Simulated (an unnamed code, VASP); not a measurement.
# HfS2: VASP beside the unnamed code

Aim: how closely do two programs agree when they are given the same cell, functional and k mesh? Of the first pair: The cell is taken from a series of runs on this material, whose earlier steps may have relaxed, scaled, displaced or heated it; both programs get it as it stands.

Calculated with the unnamed code; plane waves, with VASP 6.6.1 beside it; PBE.

## (1) Set-up

The structure is trigonal, space group P-3m1 (No. 164). Conventional cell: a = 3.652 Å, b = 3.652 Å, c = 6.843 Å, α = 90.00°, β = 90.00°, γ = 120.00°. Nearest to Hf lie 6 S at 2.56 Å. Nearest to S lie 3 Hf at 2.56 Å. Farther neighbours and most contacts between anions are not listed.

## (2) the unnamed code: relaxation of cell and atoms, PBE

The unnamed code runs on its PAW soft_1 files.

The relaxed volume is the usual yardstick between codes: in a stiff, nearly cubic crystal its relative difference is about their pressure difference at one cell divided by the bulk modulus.

File input.yaml:

```yaml
crystal:
  lattice:
    - [3.6521713659, 0.0, 0.0]
    - [-1.826085683, 3.1628731819, 0.0]
    - [0.0, 0.0, 6.8425761796]
  atoms:
    - { symbol: Hf, position: [0.0, 0.0, 0.0] }
    - { symbol: S, position: [0.6666666667, 0.3333333333, 0.7886328053] }
    - { symbol: S, position: [0.3333333333, 0.6666666667, 0.2113671947] }
kpoints:
  mp_grid: { grid: [9, 9, 4] }
hamiltonian:
  xc: pbe
  pseudopotentials: { kind: paw, paw: { folder: soft_1 } }
scf:
  occupations: { method: gaussian, width: 0.02 }
output:
  forces: true
  stress: true
  eigenvalues: true
  write_density: true
  write_potential: true
  elf: true
  volumetric_format: npy
relax:
  adjacent_minimum: "off"
  f_tol: 0.005
  max_steps: 80
  cell: { stress_tol: 0.05 }
```

Command:

```console
$ dft run input.yaml --threads 4 --pin off --max-ram 8192MiB --backend cpu --events-out ev --progress --plain --runs-dir out
```

Numbers of over 12 decimals in the logs are rounded to 6 here.

The program printed:

```text
Engine: dft, x86_64-unknown-linux-gnu
Pseudopotentials: kind: paw
Pseudopotential: Hf, paw, valence charge 26, recommended cutoff 420 eV (normal), soft_1/Hf.paw
Pseudopotential: S, paw, valence charge 6, recommended cutoff 420 eV (normal), soft_1/S.paw
Functional definition: PBE
  parameter kappa = 0.804
  parameter beta = 0.066725
  exchange = pbe_x(kappa = kappa, mu = beta*pi^2/3)
  correlation = pbe_c(beta = beta)
Crystal: 3 atoms, lattice volume = 79.041 Å³
Basis set: ecut = 420 eV, 1511 PW (Γ), exchange–correlation on 50×50×96 points (8 copies of the dense FFT grid, shifted against one another)
Bands: 23, of which v1, the nominal top of the filled ones, is band 19 counted from 1 (18 counted from 0)
Symmetry: 12 space group operations
Space group: P-3m1 (ITA 164), of the structure as read, at distance tolerance 4.3e-5 Å
k-points: 43 of 324
Non-local potential: Hf, projectors of the file, l = 0: 3, l = 1: 2, l = 2: 2, l = 3: 3
Non-local potential: S, projectors of the file, l = 0: 2, l = 1: 2, l = 2: 1
PAW form: soft (Blöchl's): semilocal exchange-correlation on the pseudo side does not see the compensation charge
PAW one-centre angular grid: Hf, 590 points (default); XC on 64 Gauss nodes
PAW one-centre angular grid: S, 110 points (default); XC on 64 Gauss nodes
Initial density: superposition of atomic densities (chi_scale 0.1, normalization cell, long waves kept (reshape's long-wave potential 0.18 eV rms))
Initial wavefunctions: pseudopotential atomic-orbital guess
Functional: x = pbe(κ = 0.804, μ = 0.219515), c = pbe(β = 0.066725)
SCF iter   1: F=—  HF=-17532.521946 eV  |F-HF|=—  |Δ(HF+E_count)|=         —  Δρ=5.37e-2  dr2=6.71e0  ethr=3.10e-3  ⟨swp⟩=6.9  Hψ=4784  notcnv=0
preconditioner: auto → Resta (q_TF=auto, 2.415 Å⁻¹)  ε∞=4.4  [insulator: Δε(μ)=0.895 eV  Ē_g=12.318 eV  σ=0.020 eV  W_gap=1.00  n_scr=22 (ndim 8)  ℏωp=22.9 eV  f_vac=0.184  D(μ)=0.00/eV (n_scr^D=0)  ε∞_Penn≈4.4]
SCF iter   2: F=—  HF=-17531.232913 eV  |F-HF|=—  |Δ(HF+E_count)|=    1.29e0  Δρ=2.17e-2  dr2=5.79e-1  ethr=3.10e-3  ⟨swp⟩=3.4  Hψ=2400  notcnv=0
SCF iter   3: F=—  HF=-17531.077345 eV  |F-HF|=—  |Δ(HF+E_count)|=   1.56e-1  Δρ=1.08e-2  dr2=1.38e-1  ethr=1.52e-3  ⟨swp⟩=2.0  Hψ=1805  notcnv=0
SCF iter   4: F=—  HF=-17531.053031 eV  |F-HF|=—  |Δ(HF+E_count)|=   2.43e-2  Δρ=4.93e-3  dr2=2.24e-2  ethr=3.64e-4  ⟨swp⟩=2.7  Hψ=2010  notcnv=0
SCF iter   5: F=—  HF=-17531.053222 eV  |F-HF|=—  |Δ(HF+E_count)|=   1.90e-4  Δρ=1.69e-3  dr2=3.64e-3  ethr=5.89e-5  ⟨swp⟩=2.0  Hψ=1792  notcnv=0
SCF iter   6: F=—  HF=-17531.054884 eV  |F-HF|=—  |Δ(HF+E_count)|=   1.66e-3  Δρ=4.93e-4  dr2=3.10e-4  ethr=9.57e-6  ⟨swp⟩=2.0  Hψ=1803  notcnv=0
SCF iter   7: F=—  HF=-17531.055370 eV  |F-HF|=—  |Δ(HF+E_count)|=   4.86e-4  Δρ=1.12e-4  dr2=2.38e-5  ethr=8.15e-7  ⟨swp⟩=2.0  Hψ=1954  notcnv=0
SCF iter   8: F=—  HF=-17531.055442 eV  |F-HF|=—  |Δ(HF+E_count)|=   7.26e-5  Δρ=3.12e-5  dr2=9.92e-7  ethr=6.26e-8  ⟨swp⟩=2.2  Hψ=1660  notcnv=0
SCF iter   9: F=-17531.055444 eV  HF=-17531.055444 eV  |F-HF|=1.80e-7  |Δ(HF+E_count)|=   1.89e-6  Δρ=8.96e-6  dr2=8.21e-8  ethr=2.63e-10  ⟨swp⟩=10.9  Hψ=8876  notcnv=0
SCF 1 converged in 9 iterations: F = -17531.055444 eV  dr2 = 8.21e-8
  greatest PAW one-centre occupation: 0.999 electrons in one spin orbital (limit 2), on the Hf atom at site 0 (counted from 0), in its partial waves of l = 0
relax step   1: F+E_penalty+E_count = -17531.05544420 eV  Δ(F+E_penalty+E_count) = +0.000e0 eV  max|allowed force component| = 1.031e-3 eV/Å  Δτ_max = 0.0000 Å  P = +0.002 GPa  Ω = 79.041 Å³  (9 SCF iters, dr2 threshold 1.00e-7 eV, accepted)
Initial density: handed on by an earlier stage of this run
Initial wavefunctions: pseudopotential atomic-orbital guess (no wavefunctions were taken with the density)
iter 1 solved again at ethr=1.26e-6 eV; its pass at ethr=3.10e-3 eV (dr2=4.80e-4 eV) is discarded
SCF iter   1: F=—  HF=-17531.055409 eV  |F-HF|=—  |Δ(HF+E_count)|=         —  Δρ=1.10e-5  dr2=1.40e-7  ethr=1.26e-6  ⟨swp⟩=3.3  Hψ=7702  notcnv=0
eigensolver tolerance schedule: the retry pair's looser diagonalisation over-reported the residual by 3436.07 of it (diagonalisation noise at an unbounded share of the residual, at the tolerance the schedule requests for it); recorded, not acted on — ethr = c·dr2/N_el stays at c = 1.0e-1
preconditioner: auto → Resta (q_TF=auto, 2.415 Å⁻¹)  ε∞=4.8  [insulator: Δε(μ)=1.273 eV  Ē_g=11.683 eV  σ=0.020 eV  W_gap=1.00  n_scr=22 (ndim 8)  ℏωp=22.9 eV  f_vac=0.216  D(μ)=0.00/eV (n_scr^D=0)  ε∞_Penn≈4.8]
SCF iter   2: F=—  HF=-17531.055444 eV  |F-HF|=—  |Δ(HF+E_count)|=   3.56e-5  Δρ=5.88e-6  dr2=4.40e-8  ethr=3.68e-10  ⟨swp⟩=3.6  Hψ=2283  notcnv=0
SCF iter   3: F=—  HF=-17531.055444 eV  |F-HF|=—  |Δ(HF+E_count)|=   5.86e-8  Δρ=3.85e-6  dr2=1.89e-8  ethr=1.16e-10  ⟨swp⟩=2.0  Hψ=1203  notcnv=0
SCF iter   4: F=—  HF=-17531.055444 eV  |F-HF|=—  |Δ(HF+E_count)|=   5.18e-8  Δρ=1.38e-6  dr2=2.42e-9  ethr=4.97e-11  ⟨swp⟩=2.4  Hψ=1578  notcnv=0
SCF iter   5: F=—  HF=-17531.055444 eV  |F-HF|=—  |Δ(HF+E_count)|=   3.20e-9  Δρ=7.83e-7  dr2=6.84e-10  ethr=6.36e-12  ⟨swp⟩=2.1  Hψ=1754  notcnv=0
SCF iter   6: F=—  HF=-17531.055444 eV  |F-HF|=—  |Δ(HF+E_count)|=  1.46e-11  Δρ=4.19e-7  dr2=2.18e-10  ethr=1.80e-12  ⟨swp⟩=2.0  Hψ=1598  notcnv=0
SCF iter   7: F=-17531.055444 eV  HF=-17531.055444 eV  |F-HF|=1.82e-11  |Δ(HF+E_count)|=  3.64e-12  Δρ=1.10e-7  dr2=2.50e-11  ethr=1.00e-12  ⟨swp⟩=6.0  Hψ=5709  notcnv=0
SCF 2 converged in 7 iterations: F = -17531.055444 eV  dr2 = 2.50e-11
relax step   2: F+E_penalty+E_count = -17531.05544424 eV  Δ(F+E_penalty+E_count) = -3.557e-8 eV  max|allowed force component| = 1.028e-3 eV/Å  Δτ_max = 0.0000 Å  P = +0.002 GPa  Ω = 79.041 Å³  stress off target by 1.31e-2 GPa  SCF on the basis re-selected at this cell (its energy is not comparable with the rows above)  (7 SCF iters)
basis re-selected at this cell: Δ(F+E_penalty+E_count) = -3.557e-8 eV, ΔP = -0.000 GPa vs the last step (what re-selecting the basis moved, of the pressure what is left beyond the Pulay correction that the steps carried, after the strain that the cell walked since its last selection, with what the two solves' SCF thresholds leave and, on support functions, any second-order correction that the steps lacked; it is no m [...]
SCF converged after 7 iterations
Free energy (F): -17531.055444 eV
Harris-Foulkes:  -17531.055444 eV  (|F-HF|=1.82e-11)
Internal energy: -17531.055444 eV  (E = F + TS)
E sigma→0 (E₀):  -17531.055444 eV
Fermi energy:    6.730119 eV
--- Per-component energies (eV) ---
  E_band       = -316.982247
  E_kinetic    = 614.931363
  E_local      = -10851.978786  (includes V_loc(G=0)·N_el)
  E_nonlocal   = 129.907812
  E_hartree    = 5143.730782
  E_xc         = -443.440723
  E_vxc        = -418.917116  (∫ρ·V_xc dr)
  E_paw        = -8914.584091  (= ΣΔE_a)
  E_vpaw       = -78.386870  (= ΣTr[D̂ρ^β])
  E_aug_tail   = 0.000079  (compensation charges beyond the density's cutoff)
  E_ewald      = -3209.621881
  E_smearing   = -0.000000  (= −TS)
  E_closure    = -0.000000  (closes the sum)
  Σ components = -17531.055444   (vs F -17531.055444, Δ=0.00e0)
--- Forces (eV/Å), atoms counted from 1 ---
  atom   1  Hf     0.00000000     0.00000000     0.00000000
  atom   2  S      0.00000000    -0.00000000    -0.00102803
  atom   3  S     -0.00000000     0.00000000     0.00102803
  max |Σ_I F_I| component: 1.85e-17 eV/Å
--- Stress (GPa, compression-positive) ---
       -0.003373      -0.000000       0.000000
       -0.000000      -0.003373      -0.000000
        0.000000      -0.000000       0.013076
  P = ⅓ Tr σ = 0.0021 GPa (0.021 kbar)
--- Band table (eV; the first three rows and the last of 43) ---
  k-point 0: bands = [... 15 lower, 3.4853, 5.6275, 6.0938, 6.0938, 8.1626, 8.1626, 8.8028, 11.3104]
  k-point 1: bands = [... 15 lower, 3.4876, 5.2704, 6.0851, 6.0851, 8.1596, 8.1596, 8.9281, 11.7878]
  k-point 2: bands = [... 15 lower, 3.4900, 4.9215, 6.0764, 6.0764, 8.1567, 8.1567, 9.0135, 11.8273]
  k-point 42: bands = [... 15 lower, 2.6948, 4.2888, 4.3147, 4.3147, 8.8970, 9.6374, 9.6374, 12.1356]
--- Relaxed structure (1 steps of the walk, 1 accepted, 1 SCFs on fresh bases) ---
  F+E_penalty+E_count = -17531.05544424 eV   max|allowed force component| = 1.028e-3 eV/Å   (the final SCF, on the basis selected at the relaxed cell)
  cell:  # Å, volume = 79.0410 Å³
    - [3.652171, 2.8867517667194412e-11, 0.0]
    - [-1.826086, 3.162873, 0.0]
    - [0.0, 0.0, 6.8425761796]
  atoms:
    - { symbol: Hf, position: [0.0, 0.0, 0.0] }
    - { symbol: S, position: [0.666667, 0.333333, 0.7886328053] }
    - { symbol: S, position: [0.333333, 0.666667, 0.211367] }
```

The job ended after 6.6 s (4 threads of AMD EPYC (Zen 3), shared host; peak memory 0.46 GiB).

Reading the cycles: dr2 is the Hartree energy of the density residual (eV), the measure of convergence; HF is the Harris–Foulkes estimate of the energy, which meets the free energy F at convergence.

## (3) VASP: relaxation of cell and atoms, PBE

The same cell, functional, mesh and smearing now go to VASP, with its own data sets.

Lines of VASP's logs that name or quote its potential files are left out.

File INCAR:

```
SYSTEM = HfS2
PREC = Accurate
ENCUT = 500
EDIFF = 1E-07
NELM = 120
ISMEAR = 0
SIGMA = 0.02
LREAL = .FALSE.
ALGO = Normal
GGA = PE
NBANDS = 17
LASPH = .TRUE.
LORBIT = 11
LWAVE = .FALSE.
LCHARG = .FALSE.
ISIF = 3
IBRION = 2
NSW = 80
EDIFFG = -0.005
GGA_COMPAT = .FALSE.
NELMIN = 4
EFERMI = MIDGAP
KPAR = 2
```

File POSCAR:

```
HfS2
1.0
    3.6521710000      0.0000000000      0.0000000000
   -1.8260860000      3.1628730000      0.0000000000
    0.0000000000      0.0000000000      6.8425760000
Hf S
1 2
Direct
    0.0000000000      0.0000000000      0.0000000000
    0.6666668492      0.3333333333      0.7886328190
    0.3333334246      0.6666666667      0.2113671810
```

File KPOINTS:

```
Automatic mesh
0
Gamma
9 9 4
0 0 0
```

The projector-augmented-wave data sets are Hf_pv and S (PBE family, release 64).

Command:

```console
$ mpirun -np 2 vasp_std
```

The program printed:

```text
[banner, memory and clock lines left out]
running    2 mpi-ranks, on    1 nodes
 distrk:  each k-point on    1 cores,    2 groups
 distr:  one band on    1 cores,    1 groups

 POSCAR found type information on POSCAR HfS
 POSCAR found :  2 types and       3 ions
 LDA part: xc-table for (Slater+PW92), standard interpolation
 POSCAR, INCAR and KPOINTS ok, starting setup
 FFT: planning ... GRIDC
 FFT: planning ... GRID_SOFT
 FFT: planning ... GRID
 WAVECAR not read
 entering main loop
       N       E                     dE             d eps       ncg     rms          rms(c)
DAV:   1     0.945604801474E+02    0.94560E+02   -0.10661E+04  1478   0.109E+03
DAV:   2    -0.187224954904E+02   -0.11328E+03   -0.11085E+03  1914   0.236E+02
DAV:   3    -0.247390017969E+02   -0.60165E+01   -0.59985E+01  1995   0.483E+01
DAV:   4    -0.248221094274E+02   -0.83108E-01   -0.83062E-01  2010   0.648E+00
DAV:   5    -0.248241850817E+02   -0.20757E-02   -0.20754E-02  2086   0.952E-01    0.478E+01
DAV:   6    -0.230324982960E+02    0.17917E+01   -0.49216E+00  1691   0.107E+01    0.361E+01
DAV:   7    -0.229999654815E+02    0.32533E-01   -0.17726E+00  1963   0.764E+00    0.335E+00
DAV:   8    -0.229333952400E+02    0.66570E-01   -0.31854E-01  1758   0.315E+00    0.182E+00
DAV:   9    -0.229308032523E+02    0.25920E-02   -0.27033E-02  1964   0.102E+00    0.791E-01
DAV:  10    -0.229309407364E+02   -0.13748E-03   -0.33661E-03  1863   0.303E-01    0.351E-01
DAV:  11    -0.229310217112E+02   -0.80975E-04   -0.15758E-04  1806   0.879E-02    0.139E-01
DAV:  12    -0.229310327713E+02   -0.11060E-04   -0.33693E-05  1802   0.340E-02    0.426E-02
DAV:  13    -0.229310372605E+02   -0.44891E-05   -0.11008E-05  1728   0.194E-02    0.133E-02
DAV:  14    -0.229310378805E+02   -0.62008E-06   -0.15600E-06  1907   0.879E-03    0.617E-03
DAV:  15    -0.229310379684E+02   -0.87896E-07   -0.95813E-08  1543   0.191E-03
   1 F= -.22931038E+02 E0= -.22931038E+02  d E =-.229310E+02
[...]
2 F= -.22930494E+02 E0= -.22930494E+02  d E =0.544059E-03
[...]
3 F= -.22931808E+02 E0= -.22931808E+02  d E =-.769852E-03
[...]
4 F= -.22931808E+02 E0= -.22931808E+02  d E =-.769736E-03
[...]
5 F= -.22931822E+02 E0= -.22931822E+02  d E =-.139568E-04
 trial-energy change:   -0.000014  1 .order   -0.000015   -0.000019   -0.000010
 step:   1.9165(harm=  1.9165)  dis= 0.00099  next Energy=   -22.931828 (dE=-0.204E-04)
 bond charge predicted
       N       E                     dE             d eps       ncg     rms          rms(c)
DAV:   1    -0.229318429196E+02   -0.21230E-04   -0.11954E-03  1492   0.222E-01    0.489E-02
DAV:   2    -0.229318292805E+02    0.13639E-04   -0.78395E-05  1961   0.484E-02    0.193E-02
DAV:   3    -0.229318273281E+02    0.19524E-05   -0.50832E-06  1826   0.141E-02    0.131E-02
DAV:   4    -0.229318262062E+02    0.11219E-05   -0.16467E-06  1940   0.848E-03    0.519E-03
DAV:   5    -0.229318261541E+02    0.52120E-07   -0.27664E-07  1522   0.344E-03
   6 F= -.22931826E+02 E0= -.22931826E+02  d E =-.184496E-04
 curvature:  -0.96 expect dE=-0.275E-05 dE for cont linesearch -0.591E-07
 trial: gam= 0.18264 g(F)=  0.132E-06 g(S)=  0.275E-05 ort =-0.115E-05 (trialstep = 0.109E+01)
 search vector abs. value=  0.317E-05
 reached required accuracy - stopping structural energy minimisation
```

From OUTCAR (step 3):

```text
ion  position               nearest neighbor table
   1  0.000  0.000  0.000-   2 2.56   3 2.56   3 2.56   2 2.56   3 2.56   2 2.56
   2  0.667  0.333  0.789-   1 2.56   1 2.56   1 2.56
   3  0.333  0.667  0.211-   1 2.56   1 2.56   1 2.56

  LATTYP: Found a hexagonal cell.
 ALAT       =     3.6521710000
 C/A-ratio  =     1.8735639706

 Subroutine GETGRP returns: Found 12 space group operations
 (whereof 12 operations were pure point group operations)

The static configuration has the point symmetry D_3d.

 Found     43 irreducible k-points:

   k-points           NKPTS =     43   k-points in BZ     NKDIM =     43   number of bands    NBANDS=     17

   dimension x,y,z NGX =    28 NGY =   28 NGZ =   50
   dimension x,y,z NGXF=    56 NGYF=   56 NGZF=  100

   ENCUT  =  500.0 eV  36.75 Ry    6.06 a.u.   6.66  6.66 12.48*2*pi/ulx,y,z

   NELECT =      22.0000    total number of electrons

 k-points in reciprocal lattice and weights: Automatic mesh
   0.00000000  0.00000000  0.00000000       0.003
   0.11111111  0.00000000  0.00000000       0.019
   0.22222222 -0.00000000  0.00000000       0.019
   0.33333333  0.00000000  0.00000000       0.019
   0.44444444 -0.00000000  0.00000000       0.019
   0.11111111  0.11111111  0.00000000       0.019
   0.22222222  0.11111111  0.00000000       0.037
   0.33333333  0.11111111  0.00000000       0.037
   0.44444444  0.11111111  0.00000000       0.019
[...]
0.33333333  0.22222222  0.50000000       0.037
   0.33333333  0.33333333  0.50000000       0.006

 average (electrostatic) potential at core
       1 -40.7238       2 -88.5799       3 -88.5799

 E-fermi :   2.3866

 k-point     1 :       0.0000    0.0000    0.0000
  band No.  band energies     occupation
    ...
      7      -0.8490      2.00000
      8      -0.8490      2.00000
      9       1.2652      2.00000
     10       1.7491      2.00000
     11       1.7491      2.00000
     12       3.8335      0.00000
     13       3.8335      0.00000
     14       4.4663      0.00000
     15       7.0191      0.00000
     16       7.4467      0.00000
    ...

 k-point     2 :       0.1111    0.0000    0.0000
  band No.  band energies     occupation
    ...
      7      -1.0827      2.00000
      8      -0.7772      2.00000
      9       0.9287      2.00000
     10       1.4325      2.00000
     11       1.4445      2.00000
     12       3.8384      0.00000
     13       4.2369      0.00000
     14       4.7041      0.00000
     15       6.9277      0.00000
     16       7.3867      0.00000
    ...

 k-point     3 :       0.2222   -0.0000    0.0000
  band No.  band energies     occupation
    ...
      7      -1.4000      2.00000
      8      -0.6298      2.00000
      9      -0.4045      2.00000
     10       0.9511      2.00000
     11       1.4339      2.00000
     12       3.5599      0.00000
     13       4.9283      0.00000
     14       5.2040      0.00000
     15       6.9360      0.00000
     16       7.4276      0.00000
    ...

  Total       -0.0007742     -0.0007742     -0.0130287      0.0000000     -0.0000000      0.0000000
  in kB       -0.0157840     -0.0157840     -0.2656091      0.0000000     -0.0000000      0.0000000
  external PRESSURE =      -0.0990591 kB  Pullay stress =       0.0000000 kB

  energy-cutoff  :      500.00
  volume of cell :       78.59
      direct lattice vectors                 reciprocal lattice vectors
     3.643639026  0.000000001  0.000000000     0.274450897  0.158454336 -0.000000000
    -1.821820010  3.155484092  0.000000000    -0.000000000  0.316908585 -0.000000000
    -0.000000000  0.000000000  6.835465540    -0.000000000 -0.000000000  0.146295815

 POSITION                                       TOTAL-FORCE (eV/Angst)
 -----------------------------------------------------------------------------------
     -0.00000      0.00000      0.00000        -0.000000     -0.000000      0.000000
      1.82182      1.05183      5.39103         0.000000     -0.000000     -0.001168
      0.00000      2.10366      1.44443        -0.000000      0.000000      0.001168
 -----------------------------------------------------------------------------------
    total drift:                               -0.000525     -0.000000     -0.000000

  FREE ENERGIE OF THE ION-ELECTRON SYSTEM (eV)
  ---------------------------------------------------
  free  energy   TOTEN  =       -22.9318261541 eV

  energy  without entropy=      -22.9318261541  energy(sigma->0) =      -22.93182615

 reached required accuracy - stopping structural energy minimisation

 total charge
# of ion       s       p       d       tot
------------------------------------------
    1        0.309   6.518   1.417   8.244
    2        1.341   2.428   0.000   3.769
    3        1.341   2.428   0.000   3.769
--------------------------------------------------
tot          2.991  11.374   1.417  15.782

[... 3 further parts left out ...]
```

CONTCAR:

```
HfS2
   1.00000000000000
     3.6436390255089188    0.0000000013471995    0.0000000000000000
    -1.8218200104196818    3.1554840917270348    0.0000000000000000
    -0.0000000000000000    0.0000000000000000    6.8354655400088253
  Hf              S
     1     2
Direct
     0.0000000000000000    0.0000000000000000    0.0000000000000000
     0.6666668491999985    0.3333333332999970    0.7886857583861308
     0.3333334245999993    0.6666666667000030    0.2113142416138692
```

(Continued in part 2 of 2.)

[Lines on the potential files, build, host, timing and source positions are cut from VASP's logs without a mark.]

[Logs are printed without paths, hosts, clocks, repeated set-up lines and the standing remarks that a program may print on its own settings, such as how far it seeks lower states.]

[Hosts, paths, dates, database ids (printed as entryN), source tags and the programs' standing remarks are cut or masked in the printed files.]

[VASP runs that did not converge can be left out without a line of their own.]
